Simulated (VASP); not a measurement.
# Sb3Au (Im-3m) in VASP: a series of runs

Sb3Au is run at these levels: r2SCAN; tasks: single point.

Everything below comes from runs of VASP 6.6.1. Logs are shortened: lines on timing, memory, paths and dates and some standing lists are left out, and cuts for length are marked.

### 1 The cell of the first run

Symmetry: Im-3m, No. 229, cubic system. Conventional cell: a = 6.080 Å, b = 6.080 Å, c = 6.080 Å, α = 90.00°, β = 90.00°, γ = 90.00°. Within 4.0 Å of Sb (site symmetry 4/mmm) lie 4 Sb at 3.04 Å and 2 Au at 3.04 Å. Within 4.0 Å of Au (site symmetry m-3m) lie 6 Sb at 3.04 Å.

### 2 Single point, r2SCAN

File POSCAR:

```
Sb3Au
1.0
   -3.0400000000      3.0400000000      3.0400000000
    3.0400000000     -3.0400000000      3.0400000000
    3.0400000000      3.0400000000     -3.0400000000
Sb Au
3 1
Direct
    0.0000000000      0.5000000000      0.5000000000
    0.5000000000      0.0000000000      0.5000000000
    0.5000000000      0.5000000000      0.0000000000
    0.0000000000      0.0000000000      0.0000000000
```

File INCAR.step1:

```
SYSTEM = Sb3Au
ALGO     = Normal         ! electronic algorithm
EDIFF    = 1E-4           ! SCF threshold, eV
ENCUT    = 520            ! plane-wave cutoff, eV
GGA      = PE             ! functional
ISMEAR   = 0              ! smearing method
LASPH    = .True.         ! aspherical terms in the spheres
LCHARG   = .False.        ! write CHGCAR
LREAL    = .False.        ! projectors in reciprocal space
LWAVE    = .True.         ! write WAVECAR
NBANDS   = 21             ! bands
NELM     = 80             ! most SCF steps
PREC     = Accurate       ! precision mode
SIGMA    = 0.1            ! smearing width, eV
```

File INCAR.step2:

```
SYSTEM = Sb3Au
ALGO     = Normal         ! electronic algorithm
EDIFF    = 1E-7           ! SCF threshold, eV
ENCUT    = 520            ! plane-wave cutoff, eV
ISIF     = 2              ! what is computed and relaxed
ISMEAR   = 0              ! smearing method
ISTART   = 1            
LASPH    = .True.         ! aspherical terms in the spheres
LCHARG   = .True.         ! write CHGCAR
LELF     = .True.         ! ELF
LMIXTAU  = .True.       
LREAL    = .False.        ! projectors in reciprocal space
LVHAR    = .True.       
LWAVE    = .False.        ! write WAVECAR
METAGGA  = R2SCAN         ! meta-GGA
NBANDS   = 21             ! bands
NELM     = 80             ! most SCF steps
PREC     = Accurate       ! precision mode
SIGMA    = 0.1            ! smearing width, eV
```

File KPOINTS:

```
k-points
0
Gamma
  1 1 1
  0 0 0
```

Potentials or basis: VASP PAW PBE potentials, release 64 (Sb, Au).

The run is started by

```
> cat potpaw_PBE.64/Sb/POTCAR potpaw_PBE.64/Au/POTCAR > POTCAR
> cp INCAR.step1 INCAR
> mpirun -np 1 vasp_gam > vasp.out
> cp INCAR.step2 INCAR
> mpirun -np 1 vasp_gam > vasp.out
```

OUTCAR:

```text
SYSTEM = Sb3Au
   EDIFF = 1E-7
   ENCUT = 520
   ISIF = 2
   ISMEAR = 0
   ISTART = 1
   LASPH = .True.
   LREAL = .False.
   METAGGA = R2SCAN
   NELM = 80
   PREC = Accurate

 ion  position               nearest neighbor table
   1  0.000  0.500  0.500-   2 3.04   3 3.04   4 3.04   4 3.04   3 3.04   2 3.04
   2  0.500  0.000  0.500-   1 3.04   3 3.04   4 3.04   3 3.04   4 3.04   1 3.04
   3  0.500  0.500  0.000-   1 3.04   2 3.04   4 3.04   2 3.04   1 3.04   4 3.04
   4  0.000  0.000  0.000-   1 3.04   2 3.04   3 3.04   1 3.04   2 3.04   3 3.04

  LATTYP: Found a body centered cubic cell.
 ALAT       =     6.0800000000

  Lattice vectors:

 A1 = (  -3.0400000000,   3.0400000000,   3.0400000000)
 A2 = (   3.0400000000,  -3.0400000000,   3.0400000000)
 A3 = (   3.0400000000,   3.0400000000,  -3.0400000000)

Analysis of symmetry for initial positions (statically):
=====================================================================
 Subroutine PRICEL returns:
 Original cell was already a primitive cell.

 Routine SETGRP: Setting up the symmetry group for a
 body centered cubic supercell.

 Subroutine GETGRP returns: Found 48 space group operations
 (whereof 48 operations were pure point group operations)
 out of a pool of 48 trial point group operations.

The static configuration has the point symmetry O_h .

Analysis of symmetry for dynamics (positions and initial velocities):
=====================================================================
 Subroutine PRICEL returns:
 Original cell was already a primitive cell.

 Routine SETGRP: Setting up the symmetry group for a
 body centered cubic supercell.

 Subroutine GETGRP returns: Found 48 space group operations
 (whereof 48 operations were pure point group operations)
 out of a pool of 48 trial point group operations.

The dynamic configuration has the point symmetry O_h .

 Subroutine INISYM returns: Found 48 space group operations
 (whereof 48 operations are pure point group operations),
 and found     1 'primitive' translations

----------------------------------------------------------------------------------------

                                     Primitive cell

  volume of cell :     112.3779

  direct lattice vectors                    reciprocal lattice vectors
    -3.040000000  3.040000000  3.040000000     0.000000000  0.164473684  0.164473684
     3.040000000 -3.040000000  3.040000000     0.164473684  0.000000000  0.164473684
     3.040000000  3.040000000 -3.040000000     0.164473684  0.164473684  0.000000000

  length of vectors
     5.265434455  5.265434455  5.265434455     0.232600915  0.232600915  0.232600915

  position of ions in fractional coordinates (direct lattice)
     0.000000000  0.500000000  0.500000000
     0.500000000  0.000000000  0.500000000
     0.500000000  0.500000000  0.000000000
     0.000000000  0.000000000  0.000000000

  ion indices of the primitive-cell ions
   primitive index   ion index
                 1           1
                 2           2
                 3           3
                 4           4

----------------------------------------------------------------------------------------

 KPOINTS: k-points

Automatic generation of k-mesh.
 Grid dimensions read from file:
 generate k-points for:    1    1    1

 Generating k-lattice:

  Cartesian coordinates                     Fractional coordinates (reciprocal lattice)
     0.000000000  0.164473684  0.164473684     1.000000000  0.000000000  0.000000000
     0.164473684  0.000000000  0.164473684     0.000000000  1.000000000  0.000000000
     0.164473684  0.164473684  0.000000000     0.000000000  0.000000000  1.000000000

  Length of vectors
     0.232600915  0.232600915  0.232600915

  Shift w.r.t. Gamma in fractional coordinates (k-lattice)
     0.000000000  0.000000000  0.000000000

 Subroutine IBZKPT returns following result:
 ===========================================

 Found      1 irreducible k-points:

 Following reciprocal coordinates:
            Coordinates               Weight
  0.000000  0.000000  0.000000      1.000000
   k-points           NKPTS =      1   k-points in BZ     NKDIM =      1   number of bands    NBANDS=     21
   number of dos      NEDOS =    301   number of ions     NIONS =      4
   total plane-waves  NPLWV =  64000
   dimension x,y,z NGX =    40 NGY =   40 NGZ =   40
   dimension x,y,z NGXF=    80 NGYF=   80 NGZF=   80
   ions per type =               3   1
   NGX,Y,Z   is equivalent  to a cutoff of  12.63, 12.63, 12.63 a.u.
   NGXF,Y,Z  is equivalent  to a cutoff of  25.26, 25.26, 25.26 a.u.
 SYSTEM =  Sb3Au
   PREC   = accura    normal or accurate (medium, high low for compatibility)
   ISTART =      1    job   : 0-new  1-cont  2-samecut
   ICHARG =      0    charge: 1-file 2-atom 10-const
   ISPIN  =      1    spin polarized calculation?
   LNONCOLLINEAR =      F non collinear calculations
   LSORBIT =      F    spin-orbit coupling
   LASPH  =      T    aspherical Exc in radial PAW
   ENCUT  =  520.0 eV  38.22 Ry    6.18 a.u.   9.79  9.79  9.79*2*pi/ulx,y,z
   NELM   =     80;   NELMIN=  2; NELMDL=  0     # of ELM steps
   EDIFF  = 0.1E-06   stopping-criterion for ELM
   LREAL  =      F    real-space projection
   EDIFFG = 0.1E-05   stopping-criterion for IOM
   NSW    =      0    number of steps for IOM
   IBRION =     -1    ionic relax: 0-MD 1-quasi-New 2-CG
   NFREE  =      0    steps in history (QN), initial steepest desc. (CG)
   ISIF   =      2    stress and relaxation
   ISYM   =      2    0-nonsym 1-usesym 2-fastsym
   POTIM  = 0.5000    time-step for ionic-motion
   TEBEG  =    0.0;   TEEND  =   0.0 temperature during run
   PSTRESS=    0.0 pullay stress
   NELECT =      26.0000    total number of electrons
   NUPDOWN=      -1.0000    fix difference up-down
   EMIN   =  10.00;   EMAX   =-10.00  energy-range for DOS
   EFERMI =   0.00;   METHOD = LEGACY
   ISMEAR =     0;   SIGMA  =   0.10  broadening in eV -4-tet -1-fermi 0-gaus
   EFERMI_NEDOS =   21; number of points for ismear=-14 and -15
   IALGO  =     38    algorithm
   IMIX   =      4    mixing-type and parameters
     AMIX     =   0.40;   BMIX     =  1.00
     AMIX_MAG =   1.60;   BMIX_MAG =  1.00
  volume/ion in A,a.u.               =      28.09       189.59
  Fermi-wavevector in a.u.,A,eV,Ry     =   1.005015  1.899202 13.742623  1.010054
  Thomas-Fermi vector in A             =   2.137667
   LORBIT       =      0    0 simple, 1 ext, 2 COOP (PROOUT), +10 PAW based schemes
   METAGGA = R2SCAN    functional components
   LHFCALC =     F    Hartree Fock is set to
   AEXX    =    0.0000 exact exchange contribution
   IVDW    =     0    specifies the selected vdW correction
   LEPSILON=     F    determine dielectric tensor
   LRPA    =     F    only Hartree local field effects (RPA)
 non-spin polarized calculation
 Gauss-broadening in eV      SIGMA  =   0.10
  energy-cutoff  :      520.00
  volume of cell :      112.38
 maximum number of plane-waves:      1522
 NGX is ok and might be reduce to    40
   NGX = 19   NGY = 19   NGZ = 19

 number of electron      26.0000003 magnetization

 Free energy of the ion-electron system (eV)
  ---------------------------------------------------
  ext. energy  EPLUGINS =         0.00000000
  ---------------------------------------------------
  free energy    TOTEN  =      -124.72788879 eV

  energy without entropy =     -124.54562747  energy(sigma->0) =     -124.63675813

 E-fermi :   5.1591     XC(G=0): -10.3252

 val. band max:        5.1343889065   @ k =   0.0000   0.0000   0.0000
 cond. band min:       5.2537655078   @ k =   0.0000   0.0000   0.0000
 fundamental gap:      0.1193766013
 Fermi energy:         5.1590881313

 k-point     1 :       0.0000    0.0000    0.0000
  band No.  band energies     occupation
      1      -5.4168      2.00000
      2      -0.7649      2.00000
      3      -0.7649      2.00000
      4       1.7887      2.00000
      5       1.7887      2.00000
      6       1.7887      2.00000
[... 13 lines left out ...]
     20      12.2131      0.00000
     21      12.2131      0.00000

------------------------ aborting loop because EDIFF is reached ----------------------------------------

  FORCE on cell =-STRESS in cart. coord.  units (eV):
  Direction    XX          YY          ZZ          XY          YZ          ZX
  --------------------------------------------------------------------------------------
  -------------------------------------------------------------------------------------
  Total        2.6131428      2.6131428      2.6131428      0.0000000     -0.0000000      0.0000000
  in kB       37.2557221     37.2557221     37.2557221      0.0000000     -0.0000000      0.0000000
  external PRESSURE =      37.2557221 kB  Pullay stress =       0.0000000 kB

 VOLUME and BASIS-vectors are now :
 -----------------------------------------------------------------------------
  energy-cutoff  :      520.00
  volume of cell :      112.38
      direct lattice vectors                 reciprocal lattice vectors
    -3.040000000  3.040000000  3.040000000     0.000000000  0.164473684  0.164473684
     3.040000000 -3.040000000  3.040000000     0.164473684  0.000000000  0.164473684
     3.040000000  3.040000000 -3.040000000     0.164473684  0.164473684  0.000000000

 POSITION                                       TOTAL-FORCE (eV/Angst)
 -----------------------------------------------------------------------------------
      3.04000      0.00000      0.00000        -0.000000     -0.000000      0.000000
      0.00000      3.04000      0.00000        -0.000000      0.000000     -0.000000
      0.00000      0.00000      3.04000         0.000000     -0.000000     -0.000000
      0.00000      0.00000      0.00000        -0.000000      0.000000      0.000000
 -----------------------------------------------------------------------------------
    total drift:                               -0.000000      0.000000      0.000000

  FREE ENERGIE OF THE ION-ELECTRON SYSTEM (eV)
  ---------------------------------------------------
  free  energy   TOTEN  =      -124.7278887910 eV

  energy  without entropy=     -124.5456274680  energy(sigma->0) =     -124.63675813
```

It took 1.8 min on 1 thread of Intel Xeon Platinum 8259CL at 2.50GHz (Skylake/Cascade Lake), shared host; peak memory 0.24 GiB.

Results:

| Property | Result |
| --- | --- |
| Free energy | -124.7279 eV |
| Pressure | 3.7 GPa |
| Band gap on the k mesh | zero (filled and empty bands touch) |

Caveat: the k points lie up to 1.46 Å⁻¹ apart, too coarse for converged energies and pressures of a metal; the PAW data sets were made with another functional, which shifts forces and pressure a little; spin-orbit coupling is left out, which moves the levels of the heavy elements.

### 3 Single point, r2SCAN

POSCAR is that of step 2.

File INCAR.step1:

```
  ALGO = Normal
  EDIFF = 1E-4
  ENCUT = 520
  GGA = PE
  ISMEAR = 0
  LASPH = T
  LCHARG = F
  LREAL = F
  LWAVE = T
  NBANDS = 21
  NELM = 80
  PREC = Accurate
  SIGMA = 0.1
```

File INCAR.step2:

```
  ALGO = Normal
  EDIFF = 1E-6
  ENCUT = 520
  ISIF = 2
  ISMEAR = 0
  ISTART = 1
  LASPH = T
  LCHARG = F
  LMIXTAU = T
  LREAL = F
  LWAVE = F
  METAGGA = R2SCAN
  NBANDS = 21
  NELM = 80
  PREC = Accurate
  SIGMA = 0.1
```

File KPOINTS:

```
k-points
0
Gamma
  2 2 2
```

Potentials or basis: VASP PAW PBE potentials, release 64 (Sb, Au).

The run is started by

```
> cat potpaw_PBE.64/Sb/POTCAR potpaw_PBE.64/Au/POTCAR > POTCAR
> cp INCAR.step1 INCAR
> mpirun -np 1 vasp_std > vasp.out
> cp INCAR.step2 INCAR
> mpirun -np 1 vasp_std > vasp.out
```

Wall time 1.7 min (1 thread of Intel Xeon Platinum 8259CL at 2.50GHz (Skylake/Cascade Lake), shared host); peak memory 0.25 GiB.

It converged, with:

| Quantity | Value |
| --- | --- |
| Free energy | -126.0664 eV |
| Pressure | -6.1 GPa |
| Band gap on the k mesh | zero (bands 13 and 14 overlap by 1.37 eV) |

Levels at points of the mesh, in eV from the Fermi level:
```tsv
k point	band 10	band 11	band 12	band 13	band 14	band 15	band 16	band 17	band 18	band 19
(0.00, 0.00, 0.00)	-3.26	-3.26	-1.38	-1.38	-1.38	-0.88	4.23	4.23	4.23	5.36
(0.50, 0.00, 0.00)	-2.89	-1.99	-0.50	-0.01	0.15	1.15	2.63	5.08	5.10	5.85
(0.50, 0.50, 0.50)	-3.48	-3.48	-0.09	-0.09	-0.09	0.39	6.33	6.33	6.33	6.84
```

Caveat: the k points lie up to 0.73 Å⁻¹ apart, too coarse for converged energies and pressures of a metal; the PAW data sets were made with another functional, which shifts forces and pressure a little; spin-orbit coupling is left out, which moves the levels of the heavy elements.

### 4 Single point, r2SCAN

POSCAR is that of step 3.

File INCAR.step1:

```
SYSTEM = Sb3Au
ALGO     = Normal         ! electronic algorithm
EDIFF    = 1E-4           ! SCF threshold, eV
ENCUT    = 520            ! plane-wave cutoff, eV
GGA      = PE             ! functional
ISMEAR   = 0              ! smearing method
LASPH    = .TRUE.         ! aspherical terms in the spheres
LCHARG   = .FALSE.        ! write CHGCAR
LREAL    = .FALSE.        ! projectors in reciprocal space
LWAVE    = .TRUE.         ! write WAVECAR
NBANDS   = 21             ! bands
NELM     = 80             ! most SCF steps
PREC     = Accurate       ! precision mode
SIGMA    = 0.1            ! smearing width, eV
```

File INCAR.step2:

```
SYSTEM = Sb3Au
ALGO     = Normal         ! electronic algorithm
EDIFF    = 1E-6           ! SCF threshold, eV
ENCUT    = 520            ! plane-wave cutoff, eV
ISIF     = 2              ! what is computed and relaxed
ISMEAR   = 0              ! smearing method
ISTART   = 1            
LASPH    = .TRUE.         ! aspherical terms in the spheres
LCHARG   = .FALSE.        ! write CHGCAR
LMIXTAU  = .TRUE.       
LREAL    = .FALSE.        ! projectors in reciprocal space
LWAVE    = .FALSE.        ! write WAVECAR
METAGGA  = R2SCAN         ! meta-GGA
NBANDS   = 21             ! bands
NELM     = 80             ! most SCF steps
PREC     = Accurate       ! precision mode
SIGMA    = 0.1            ! smearing width, eV
```

File KPOINTS:

```
k-points
0
G
  4 4 4
  0 0 0
```

The run is started by

```
> cat potpaw_PBE.64/Sb/POTCAR potpaw_PBE.64/Au/POTCAR > POTCAR
> cp INCAR.step1 INCAR
> mpirun -np 1 vasp_std > vasp.out
> cp INCAR.step2 INCAR
> mpirun -np 1 vasp_std > vasp.out
```

It took 2.1 min on 1 thread of Intel Xeon Platinum 8259CL at 2.50GHz (Skylake/Cascade Lake), shared host; peak memory 0.26 GiB.

It converged, with:

```yaml
Free_energy: -126.9390 eV
Pressure: -5.0 GPa
Band_gap_on_the_k_mesh: zero (bands 13 and 14 overlap by 2.61 eV)
```

Levels at points of the mesh, in eV from the Fermi level:
```
           k point  band 10  band 11  band 12  band 13  band 14  band 15  band 16  band 17
(0.00, 0.00, 0.00)    -3.46    -3.46    -1.50    -1.50    -1.50    -1.06     4.12     4.12
(0.50, 0.00, 0.00)    -3.03    -2.12    -0.56    -0.06     0.09     1.07     2.52     4.95
(0.50, 0.50, 0.50)    -3.70    -3.70    -0.19    -0.19    -0.19     0.24     6.29     6.29
```

Caveat: the k points lie up to 0.37 Å⁻¹ apart, too coarse for converged energies and pressures of a metal; the PAW data sets were made with another functional, which shifts forces and pressure a little; spin-orbit coupling is left out, which moves the levels of the heavy elements.

### 5 Summary

| k mesh | gap on the mesh (eV) | pressure (GPa) |
| --- | --- | --- |
| 1 × 1 × 1 | none | 3.7 |
| 2 × 2 × 2 | none | -6.1 |
| 4 × 4 × 4 | none | -5.0 |

Alike in all rows: task single point; level r2SCAN; potentials or basis VASP PAW PBE potentials, release 64 (Sb, Au); no spin polarisation; cell as given; cutoff (eV) 520; smearing gaussian 0.1 eV.

Caveats: all runs use coarse meshes; the PAW data sets were made with another functional, which shifts forces and pressure a little; spin-orbit coupling is left out, which moves the levels of the heavy elements.

Total energies depend on the potentials used, so only differences within one code and one set of settings carry meaning.
